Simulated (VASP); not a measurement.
**Shielding tensors and field gradients of CaBr2**

What are the shielding tensors of CaBr2? The cell has space group Pnnm. The start is a cell from a database of measured crystal structures.

Method: LDA; plane waves and PAW (Br, Ca_sv), in the first sound run; inputs show where later runs differ, in VASP 6.6.1.

Most raw output is cut from this account.

The database entry behind the starting cell differs from later determinations by our own check (inner coordinates taken from another compound), so it need not match the best structure at ambient conditions.

## Step 1: The structure

Symmetry: Pnnm, No. 58, orthorhombic system. Conventional cell: a = 6.584 Å, b = 6.871 Å, c = 4.342 Å, α = 90.00°, β = 90.00°, γ = 90.00°. Br has 3 Ca at 2.87 to 2.89 Å nearest. Nearest to Ca lie 6 Br at 2.87 to 2.89 Å. Farther neighbours and most contacts between anions are not listed.

Coordinates:

```
Br Ca
1.0
     6.58400    0.00000    0.00000
     0.00000    6.87100    0.00000
     0.00000    0.00000    4.34200
Br Ca
4 2
Direct
  0.22500 0.82500 0.50000
  0.77500 0.17500 0.50000
  0.72500 0.67500 0.00000
  0.27500 0.32500 0.00000
  0.50000 0.50000 0.50000
  0.00000 0.00000 0.00000
```

## Step 2: Ground state

A ground-state run shows first whether the cell has a gap, which the next steps need; its size sets how fine their mesh has to be.

Contents of INCAR:

```
SYSTEM = CaBr2
PREC = Accurate
ENCUT = 400
EDIFF = 1E-07
NELM = 100
ISMEAR = 0
SIGMA = 0.01
LREAL = .FALSE.
ALGO = Normal
GGA = CA
NBANDS = 30
LORBIT = 11
LWAVE = .FALSE.
LCHARG = .FALSE.
KPAR = 4
```

Contents of POSCAR:

```
CaBr2
1.0
    6.5840000000      0.0000000000      0.0000000000
    0.0000000000      6.8710000000      0.0000000000
    0.0000000000      0.0000000000      4.3420000000
Br Ca
4 2
Direct
    0.2250000000      0.8250000000      0.5000000000
    0.7750000000      0.1750000000      0.5000000000
    0.7250000000      0.6750000000      0.0000000000
    0.2750000000      0.3250000000      0.0000000000
    0.5000000000      0.5000000000      0.5000000000
    0.0000000000      0.0000000000      0.0000000000
```

Contents of KPOINTS:

```
Automatic mesh
0
Gamma
3 3 5
0 0 0
```

The projector-augmented-wave data sets are Br and Ca_sv (PBE family, release 64).

The run is started by

```bash
mpirun -np 4 vasp_std
```

Run time: 16 s. Hardware: 4 MPI ranks of AMD EPYC 7R43, shared host; peak memory 0.7 GiB; 60 s of CPU time.

The gap is read on the k-mesh alone, so it is an upper bound where the band edges lie off the mesh. The PAW data sets were made with PBE, though LDA sets exist; this is a small mismatch.

A gap read on the k-mesh alone can miss the band edges.

Numbers from this step:

* free energy (TOTEN): -25.35 eV
* Fermi energy: -0.5867 eV
* pressure: -1.878 GPa
* gap on the k-mesh: 4.287 eV
* least direct gap on the k-mesh: 4.287 eV

The cell has a gap of 4.29 eV on this mesh. Spin-orbit coupling is left out, which can shift or reorder these edges. Forces of up to 0.11 eV/Å remain in these settings, with PBE data sets under LDA.

## Step 3: Shielding tensors

This step: chemical shifts by linear response (GIPAW), LDA; plane waves and PAW (Br, Ca_sv) (VASP 6.6.1).

LCHIMAG computes the induced currents by linear response. It needs tightly converged orbitals and a cutoff well above the default; LEFG adds the field gradients at no cost.

Contents of INCAR:

```
SYSTEM = CaBr2
PREC = Accurate
ENCUT = 380
EDIFF = 1E-09
NELM = 100
ISMEAR = 0
SIGMA = 0.01
LREAL = .FALSE.
ALGO = Normal
GGA = CA
NBANDS = 30
LWAVE = .FALSE.
LCHARG = .FALSE.
KPAR = 4
LCHIMAG = .TRUE.
LEFG = .TRUE.
DQ = 0.001
ICHIBARE = 1
LNMR_SYM_RED = .TRUE.
```

POSCAR is that of step 2.

Contents of KPOINTS:

```
Automatic mesh
0
Gamma
4 4 6
0 0 0
```

PAW data sets: Br and Ca_sv (LDA family, release 64).

The run is started by

```bash
mpirun -np 4 vasp_std
```

It took 19 min on 4 MPI ranks; peak memory 2.9 GiB.

The atoms bear forces, and field gradients depend strongly on their positions.

This step gave:

```yaml
free_energy_toten: -25.16 eV
fermi_energy: -0.4085 eV
pressure: -1.897 GPa
gap_on_the_k_mesh: 4.297 eV
least_direct_gap_on_the_k_mesh: 4.297 eV
```

Valence and core; the G = 0 term is that of a spherical sample. NMR shielding, by row:

```csv
atom,isotropic shielding (ppm),span (ppm),skew,isotropic shielding without the G = 0 term (ppm)
Br1,2122,434.1,0.1009,2112
Br2,2122,434.1,0.1009,2112
Br3,2122,434.1,0.1009,2112
Br4,2122,434.1,0.1009,2112
Ca5,956.9,39.03,-0.6331,947.1
Ca6,956.9,39.03,-0.6331,947.1
```

Ordered as |Vzz| ≥ |Vxx| ≥ |Vyy|, the program's way. Electric field gradients, by row:

```csv
atom,Vxx (V/Å²),Vyy (V/Å²),Vzz (V/Å²),asymmetry
Br1,84.58,28.57,-113.2,0.495
Br2,84.58,28.57,-113.2,0.495
Br3,84.58,28.57,-113.2,0.495
Br4,84.58,28.57,-113.2,0.495
Ca5,-4.341,-0.181,4.522,0.92
Ca6,-4.341,-0.181,4.522,0.92
```

## Step 4: Results

| Property | Result |
| --- | --- |
| Br, isotropic shielding | 2121.6 ppm |
| Ca, isotropic shielding | 956.9 ppm |

**Reading.** At LDA the isotropic shieldings are Br 2121.6 ppm; Ca 956.9 ppm. The widest tensor is that of Br1, with a span (largest less smallest principal value) of 434 ppm. The largest field gradient is Vzz = -113 V/Å² at Br1. Shifts were not obtained, since a shift is the shielding of a reference compound, computed alike, less these values. The G = 0 term is the part set by the sample's shape, taken here for a sphere. Spin-orbit effects on the shifts of and near heavy atoms are left out. Semilocal functionals put the empty Ca 3d states too low, a known bias of shieldings near Ca. No finer mesh was run, so convergence in it isn't shown. VASP's guide advises NLSPLINE for shieldings, which this input doesn't set; the effect wasn't tested. The cell has space group Pnnm. The atoms weren't relaxed and carry forces of up to 0.11 eV/Å at LDA in the first shielding run, so the numbers belong to the given coordinates, and a relaxation would change them.

[Lines on the potential files, build, host, timing and source positions are cut from VASP's logs without a mark.]

[Logs are printed without paths, hosts, clocks, repeated set-up lines and the standing remarks that a program may print on its own settings, such as how far it seeks lower states.]

[Hosts, paths, dates, database ids (printed as entryN), source tags and the programs' standing remarks are cut or masked in the printed files.]
